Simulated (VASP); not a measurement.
A run of VASP 6.6.1 is set up as follows.

Contents of INCAR:

```
SYSTEM = Bi2Ru2O7
PREC = Accurate ; ENCUT = 600
EDIFF = 1E-7 ; ISMEAR = 1
SIGMA = 0.1 ; LREAL = .FALSE.
LASPH = .TRUE. ; NELM = 80
ALGO = Normal ; ISIF = 3
LWAVE = .FALSE. ; LCHARG = .FALSE.
GGA = PS ; IBRION = 2
NSW = 90 ; EDIFFG = -0.005
KPAR = 8
```

File KPOINTS:

```
Automatic mesh
0
G
  6 6 6
  0 0 0
```

POSCAR

```
Bi2Ru2O7                                
1.0
    0.0000000000      5.1238159398      5.1238159398
    5.1238159398      0.0000000000      5.1238159398
    5.1238159398      5.1238159398     -0.0000000000
  Bi              Ru              O             
     4     4    14
Direct
     0.6250000000000000    0.6250000000000000    0.1250000000000000
     0.6250000000000000    0.1250000000000000    0.6250000000000000
     0.1250000000000000    0.6250000000000000    0.6250000000000000
     0.6250000000000000    0.6250000000000000    0.6250000000000000
     0.1250000000000000    0.1250000000000000    0.6250000000000000
     0.1250000000000000    0.6250000000000000    0.1250000000000000
     0.6250000000000000    0.1250000000000000    0.1250000000000000
     0.1250000000000000    0.1250000000000000    0.1250000000000000
     0.7500000000000000    0.7500000000000000    0.7500000000000000
     0.5000000000000000    0.5000000000000000    0.5000000000000000
     0.0469701536191306    0.4530298463808694    0.0469701536191306
     0.7969701536191306    0.2030298463808694    0.7969701536191306
     0.0469701536191306    0.0469701536191306    0.4530298463808694
     0.4530298463808694    0.0469701536191306    0.0469701536191306
     0.0469701536191306    0.4530298463808694    0.4530298463808694
     0.4530298463808694    0.4530298463808694    0.0469701536191306
     0.4530298463808694    0.0469701536191306    0.4530298463808694
     0.2030298463808694    0.7969701536191306    0.7969701536191306
     0.7969701536191306    0.2030298463808694    0.2030298463808694
     0.2030298463808694    0.7969701536191306    0.2030298463808694
     0.7969701536191306    0.7969701536191306    0.2030298463808694
     0.2030298463808694    0.2030298463808694    0.7969701536191306
```

Potentials or basis: VASP PAW PBE potentials, release 64 (Bi_d, Ru_pv, O).

Command:

```console
$ cat potpaw_PBE.64/Bi_d/POTCAR potpaw_PBE.64/Ru_pv/POTCAR potpaw_PBE.64/O/POTCAR > POTCAR
$ mpirun -np 8 vasp_std > vasp.out
```

(1) What does it give for the relaxed volume?

(2) What does it give for the space group after relaxing (to 0.05 Å)?

(3) Predict the band gap on the k mesh.

(4) Estimate the relaxed cell.

Results:

(1) 12.23 Å³/atom.

(2) Fd-3m (No. 227).

(3) none (metal or under the smearing width).

(4) a = 7.247 Å, b = 7.247 Å, c = 7.247 Å, α = 60.00°, β = 60.00°, γ = 60.00°.

Caveat: the PAW data sets were made with another functional, which shifts forces and pressure a little; spin-orbit coupling is left out, which moves the levels of the heavy elements.

Timing: the PBEsol cell relaxation behind this (22 atoms in its input) took 5.4 min (wall time) on 8 MPI ranks of AMD EPYC 9R45 (Zen 5). The host was shared, so the time is rough.
